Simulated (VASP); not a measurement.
# TiAu (Pm-3m) in VASP: single point with HSE06

Aim: the single point of TiAu with HSE06.

Program: VASP 6.6.1. These are calculated values, not measurements. Logs are shortened: lines on timing, memory, paths and dates and some standing lists are left out, and cuts for length are marked.

**1. The cell of the first run**

Symmetry: Pm-3m, No. 221, cubic system. Conventional cell: a = 3.263 Å, b = 3.263 Å, c = 3.263 Å, α = 90.00°, β = 90.00°, γ = 90.00°. Within 3.7 Å of Au (site symmetry m-3m) lie 8 Ti at 2.83 Å and 6 Au at 3.26 Å. Ti (site symmetry m-3m) has 8 Au at 2.83 Å and 6 Ti at 3.26 Å within 3.7 Å.

**2. Single point, HSE06, collinear spin**

POSCAR reads:

```
TiAu
1.0
    3.2625750000      0.0000000000      0.0000000000
    0.0000000000      3.2625750000      0.0000000000
    0.0000000000      0.0000000000      3.2625750000
Au Ti
1 1
Direct
    0.0000000000      0.0000000000      0.0000000000
    0.5000000000      0.5000000000      0.5000000000
```

INCAR.step1 reads:

```
SYSTEM = TiAu
PREC     = Accurate       ! precision mode
ENCUT    = 520            ! plane-wave cutoff, eV
EDIFF    = 1E-5           ! SCF threshold, eV
ISMEAR   = 1              ! smearing method
SIGMA    = 0.0475         ! smearing width, eV
LREAL    = .FALSE.        ! projectors in reciprocal space
LASPH    = .TRUE.         ! aspherical terms in the spheres
NELM     = 150            ! most SCF steps
ALGO     = Normal         ! electronic algorithm
ISIF     = 2              ! what is computed and relaxed
LWAVE    = .TRUE.         ! write WAVECAR
LCHARG   = .FALSE.        ! write CHGCAR
ISPIN    = 2              ! spin polarisation
MAGMOM   = 0 1.2          ! initial moments
LORBIT   = 11             ! projections on sites
LMAXMIX  = 4              ! l up to which the mixer works
NBANDS   = 22             ! bands
GGA      = PE             ! functional
KPAR     = 4
```

INCAR.step2 reads:

```
SYSTEM = TiAu
PREC     = Accurate       ! precision mode
ENCUT    = 520            ! plane-wave cutoff, eV
EDIFF    = 1E-6           ! SCF threshold, eV
ISMEAR   = 1              ! smearing method
SIGMA    = 0.0475         ! smearing width, eV
LREAL    = .FALSE.        ! projectors in reciprocal space
LASPH    = .TRUE.         ! aspherical terms in the spheres
NELM     = 150            ! most SCF steps
ALGO     = Normal         ! electronic algorithm
ISIF     = 2              ! what is computed and relaxed
LWAVE    = .FALSE.        ! write WAVECAR
LCHARG   = .FALSE.        ! write CHGCAR
ISPIN    = 2              ! spin polarisation
MAGMOM   = 0 1.2          ! initial moments
LORBIT   = 11             ! projections on sites
LMAXMIX  = 4              ! l up to which the mixer works
GGA      = PE             ! functional
LHFCALC  = .TRUE.         ! exact exchange
HFSCREEN = 0.2079         ! screening, 1/A
PRECFOCK = Normal       
NBANDS   = 22             ! bands
ISTART   = 1            
KPAR     = 4
```

KPOINTS reads:

```
Automatic mesh
0
G
  6 6 6
  0 0 0
```

Potentials or basis: VASP PAW PBE potentials, release 64 (Au, Ti_sv).

Started as:

```console
$ cat potpaw_PBE.64/Au/POTCAR potpaw_PBE.64/Ti_sv/POTCAR > POTCAR
$ cp INCAR.step1 INCAR
$ mpirun -np 4 vasp_std > vasp.out
$ cp INCAR.step2 INCAR
$ mpirun -np 4 vasp_std > vasp.out
```

OUTCAR:

```text
SYSTEM = TiAu
   PREC = Accurate
   ENCUT = 520
   EDIFF = 1E-6
   ISMEAR = 1
   LREAL = .FALSE.
   LASPH = .TRUE.
   NELM = 150
   ISIF = 2
   ISPIN = 2
   LORBIT = 11
   GGA = PE
   LHFCALC = .TRUE.
   HFSCREEN = 0.2079
   PRECFOCK = Normal
   ISTART = 1

 ion  position               nearest neighbor table
   1  0.000  0.000  0.000-   2 2.83   2 2.83   2 2.83   2 2.83   2 2.83   2 2.83   2 2.83   2 2.83

   2  0.500  0.500  0.500-   1 2.83   1 2.83   1 2.83   1 2.83   1 2.83   1 2.83   1 2.83   1 2.83

  LATTYP: Found a simple cubic cell.
 ALAT       =     3.2625750000

  Lattice vectors:

 A1 = (   3.2625750000,   0.0000000000,   0.0000000000)
 A2 = (   0.0000000000,   3.2625750000,   0.0000000000)
 A3 = (   0.0000000000,   0.0000000000,   3.2625750000)

Analysis of symmetry for initial positions (statically):
=====================================================================
 Subroutine PRICEL returns:
 Original cell was already a primitive cell.

 Routine SETGRP: Setting up the symmetry group for a
 simple cubic supercell.

 Subroutine GETGRP returns: Found 48 space group operations
 (whereof 48 operations were pure point group operations)
 out of a pool of 48 trial point group operations.

The static configuration has the point symmetry O_h .

Analysis of symmetry for dynamics (positions and initial velocities):
=====================================================================
 Subroutine PRICEL returns:
 Original cell was already a primitive cell.

 Routine SETGRP: Setting up the symmetry group for a
 simple cubic supercell.

 Subroutine GETGRP returns: Found 48 space group operations
 (whereof 48 operations were pure point group operations)
 out of a pool of 48 trial point group operations.

The dynamic configuration has the point symmetry O_h .

Analysis of structural, dynamic, and magnetic symmetry:
=====================================================================
 Subroutine PRICEL returns:
 Original cell was already a primitive cell.

 Routine SETGRP: Setting up the symmetry group for a
 simple cubic supercell.

 Subroutine GETGRP returns: Found 48 space group operations
 (whereof 48 operations were pure point group operations)
 out of a pool of 48 trial point group operations.

The overall configuration has the point symmetry O_h .

 Subroutine INISYM returns: Found 48 space group operations
 (whereof 48 operations are pure point group operations),
 and found     1 'primitive' translations

----------------------------------------------------------------------------------------

                                     Primitive cell

  volume of cell :      34.7281

  direct lattice vectors                    reciprocal lattice vectors
     3.262575000  0.000000000  0.000000000     0.306506364  0.000000000  0.000000000
     0.000000000  3.262575000  0.000000000     0.000000000  0.306506364  0.000000000
     0.000000000  0.000000000  3.262575000     0.000000000  0.000000000  0.306506364

  length of vectors
     3.262575000  3.262575000  3.262575000     0.306506364  0.306506364  0.306506364

  position of ions in fractional coordinates (direct lattice)
     0.000000000  0.000000000  0.000000000
     0.500000000  0.500000000  0.500000000

  ion indices of the primitive-cell ions
   primitive index   ion index
                 1           1
                 2           2

----------------------------------------------------------------------------------------

 KPOINTS: Automatic mesh

Automatic generation of k-mesh.
 Grid dimensions read from file:
 generate k-points for:    6    6    6

 Generating k-lattice:

  Cartesian coordinates                     Fractional coordinates (reciprocal lattice)
     0.051084394  0.000000000  0.000000000     0.166666667  0.000000000  0.000000000
     0.000000000  0.051084394  0.000000000     0.000000000  0.166666667  0.000000000
     0.000000000  0.000000000  0.051084394     0.000000000  0.000000000  0.166666667

  Length of vectors
     0.051084394  0.051084394  0.051084394

  Shift w.r.t. Gamma in fractional coordinates (k-lattice)
     0.000000000  0.000000000  0.000000000

 Subroutine IBZKPT returns following result:
 ===========================================

 Found     20 irreducible k-points:

 Following reciprocal coordinates:
            Coordinates               Weight
  0.000000  0.000000  0.000000      1.000000
  0.166667  0.000000  0.000000      6.000000
  0.333333  0.000000  0.000000      6.000000
  0.500000  0.000000  0.000000      3.000000
  0.166667  0.166667  0.000000     12.000000
  0.333333  0.166667  0.000000     24.000000
[... 12 lines left out ...]
  0.500000  0.500000  0.333333      6.000000
  0.500000  0.500000  0.500000      1.000000
   k-points           NKPTS =     20   k-points in BZ     NKDIM =    216   number of bands    NBANDS=     22
   number of dos      NEDOS =    301   number of ions     NIONS =      2
   total plane-waves  NPLWV =  13824
   dimension x,y,z NGX =    24 NGY =   24 NGZ =   24
   dimension x,y,z NGXF=    48 NGYF=   48 NGZF=   48
   ions per type =               1   1
   NGX,Y,Z   is equivalent  to a cutoff of  12.23, 12.23, 12.23 a.u.
   NGXF,Y,Z  is equivalent  to a cutoff of  24.46, 24.46, 24.46 a.u.
 SYSTEM =  TiAu
   PREC   = accura    normal or accurate (medium, high low for compatibility)
   ISTART =      1    job   : 0-new  1-cont  2-samecut
   ICHARG =      0    charge: 1-file 2-atom 10-const
   ISPIN  =      2    spin polarized calculation?
   LNONCOLLINEAR =      F non collinear calculations
   LSORBIT =      F    spin-orbit coupling
   LASPH  =      T    aspherical Exc in radial PAW
   ENCUT  =  520.0 eV  38.22 Ry    6.18 a.u.   6.07  6.07  6.07*2*pi/ulx,y,z
   NELM   =    150;   NELMIN=  2; NELMDL=  0     # of ELM steps
   EDIFF  = 0.1E-05   stopping-criterion for ELM
   LREAL  =      F    real-space projection
   EDIFFG = 0.1E-04   stopping-criterion for IOM
   NSW    =      0    number of steps for IOM
   IBRION =     -1    ionic relax: 0-MD 1-quasi-New 2-CG
   NFREE  =      0    steps in history (QN), initial steepest desc. (CG)
   ISIF   =      2    stress and relaxation
   ISYM   =      3    0-nonsym 1-usesym 2-fastsym
   POTIM  = 0.5000    time-step for ionic-motion
   TEBEG  =    0.0;   TEEND  =   0.0 temperature during run
   PSTRESS=    0.0 pullay stress
   NELECT =      23.0000    total number of electrons
   NUPDOWN=      -1.0000    fix difference up-down
   EMIN   =  10.00;   EMAX   =-10.00  energy-range for DOS
   EFERMI =   0.00;   METHOD = LEGACY
   ISMEAR =     1;   SIGMA  =   0.05  broadening in eV -4-tet -1-fermi 0-gaus
   EFERMI_NEDOS =   21; number of points for ismear=-14 and -15
   IALGO  =     38    algorithm
   IMIX   =      1    mixing-type and parameters
     AMIX     =   0.40;   BMIX     =  1.00
     AMIX_MAG =   1.60;   BMIX_MAG =  1.00
  volume/ion in A,a.u.               =      17.36       117.18
  Fermi-wavevector in a.u.,A,eV,Ry     =   1.426999  2.696637 27.705891  2.036326
  Thomas-Fermi vector in A             =   2.547216
   LORBIT       =     11    0 simple, 1 ext, 2 COOP (PROOUT), +10 PAW based schemes
   GGA     = PE    functional components
   LHFCALC =     T    Hartree Fock is set to
   PRECFOCK=normal    Normal, Fast or Accurate (Low or Medium for compatibility)
   ENCUT4O =  -1.0   cutoff for four orbital integrals eV
   NKREDX  =     1    reduce k-point grid by
   NKREDY  =     1    reduce k-point grid by
   NKREDZ  =     1    reduce k-point grid by
   AEXX    =    0.2500 exact exchange contribution
   HFSCREEN=    0.2079 screening length (either q_TF or 0.3 A-1)
   HFSCREENC=   0.2079 screening length for correlation (either q_TF or 0.3 A-1)
   ENCUTFOCK=  -1.0 apply spherical cutoff to Coloumb kernel
   IVDW    =     0    specifies the selected vdW correction
   LEPSILON=     F    determine dielectric tensor
   LRPA    =     F    only Hartree local field effects (RPA)
 spin polarized calculation
 Methfessel and Paxton  Order N= 1 SIGMA  =   0.05
  energy-cutoff  :      520.00
  volume of cell :       34.73
 maximum number of plane-waves:       968
  NGX = 20; NGY = 20; NGZ = 20

 number of electron      23.0000007 magnetization       1.6359284

 Free energy of the ion-electron system (eV)
  ---------------------------------------------------
  ext. energy  EPLUGINS =         0.00000000
  ---------------------------------------------------
  free energy    TOTEN  =       -13.59429643 eV

  energy without entropy =      -13.59432189  energy(sigma->0) =      -13.59430492

 E-fermi :   9.1729     XC(G=0):  -9.8481

 val. band max:        9.1437330426   @ k =   0.3333   0.1667   0.0000
 cond. band min:       9.2918533672   @ k =   0.3333   0.3333   0.3333
 fundamental gap:      0.1481203246
 Fermi energy:         9.1729423316

 spin component 1

 k-point     1 :       0.0000    0.0000    0.0000
  band No.  band energies     occupation
      1     -53.4613      1.00000
      2     -28.0772      1.00000
      3     -28.0772      1.00000
      4     -28.0772      1.00000
      5      -0.8371      1.00000
      6       1.5771      1.00000
[... 473 lines left out ...]
      5       2.3235      1.00000
      6       2.3235      1.00000
[... 14 lines left out ...]
     21      17.6374      0.00000
     22      18.2592      0.00000
 Fermi energy:         9.1729423316

 spin component 2

 k-point     1 :       0.0000    0.0000    0.0000
  band No.  band energies     occupation
      1     -52.1423      1.00000
      2     -26.6391      1.00000
      3     -26.6391      1.00000
      4     -26.6391      1.00000
      5      -0.3860      1.00000
      6       2.0009      1.00000
[... 474 lines left out ...]
      6       2.4944      1.00000
[... 14 lines left out ...]
     21      18.1416      0.00000
     22      19.0362      0.00000

------------------------ aborting loop because EDIFF is reached ----------------------------------------

  FORCE on cell =-STRESS in cart. coord.  units (eV):
  Direction    XX          YY          ZZ          XY          YZ          ZX
  --------------------------------------------------------------------------------------
  -------------------------------------------------------------------------------------
  Total        0.1884132      0.1884132      0.1884132      0.0000000      0.0000000     -0.0000000
  in kB        8.6924150      8.6924150      8.6924150      0.0000000      0.0000000     -0.0000000
  external PRESSURE =       8.6924150 kB  Pullay stress =       0.0000000 kB

 VOLUME and BASIS-vectors are now :
 -----------------------------------------------------------------------------
  energy-cutoff  :      520.00
  volume of cell :       34.73
      direct lattice vectors                 reciprocal lattice vectors
     3.262575000  0.000000000  0.000000000     0.306506364  0.000000000  0.000000000
     0.000000000  3.262575000  0.000000000     0.000000000  0.306506364  0.000000000
     0.000000000  0.000000000  3.262575000     0.000000000  0.000000000  0.306506364

 POSITION                                       TOTAL-FORCE (eV/Angst)
 -----------------------------------------------------------------------------------
      0.00000      0.00000      0.00000         0.000000      0.000000      0.000000
      1.63129      1.63129      1.63129         0.000000      0.000000      0.000000
 -----------------------------------------------------------------------------------
    total drift:                               -0.000002     -0.000002     -0.000002

  FREE ENERGIE OF THE ION-ELECTRON SYSTEM (eV)
  ---------------------------------------------------
  free  energy   TOTEN  =       -13.5942964303 eV

  energy  without entropy=      -13.5943218858  energy(sigma->0) =      -13.59430492

 total charge

# of ion       s       p       d       tot
------------------------------------------
    1        0.749   0.428   8.709   9.886
    2        2.174   6.118   1.771  10.062
--------------------------------------------------
tot          2.923   6.546  10.479  19.948

 magnetization (x)

# of ion       s       p       d       tot
------------------------------------------
    1       -0.015   0.038   0.103   0.126
    2        0.008   0.026   1.131   1.166
--------------------------------------------------
tot         -0.007   0.064   1.235   1.292
```

Wall time 56 min (4 MPI ranks of Intel Xeon Platinum 8259CL at 2.50GHz (Skylake/Cascade Lake), shared host); peak memory 0.28 GiB.

Results:

```yaml
Free_energy: -13.5943 eV
Pressure: 0.9 GPa
Net_moment: 1.64 μB per cell
Site_moments: Au +0.13; Ti +1.17 μB
Valence_electrons_inside_the_program's_atomic_spheres: Au 9.89; Ti 10.06
```

Caveat: the PAW data sets were made with another functional, which shifts forces and pressure a little; spin-orbit coupling is left out, which moves the levels of the heavy elements.
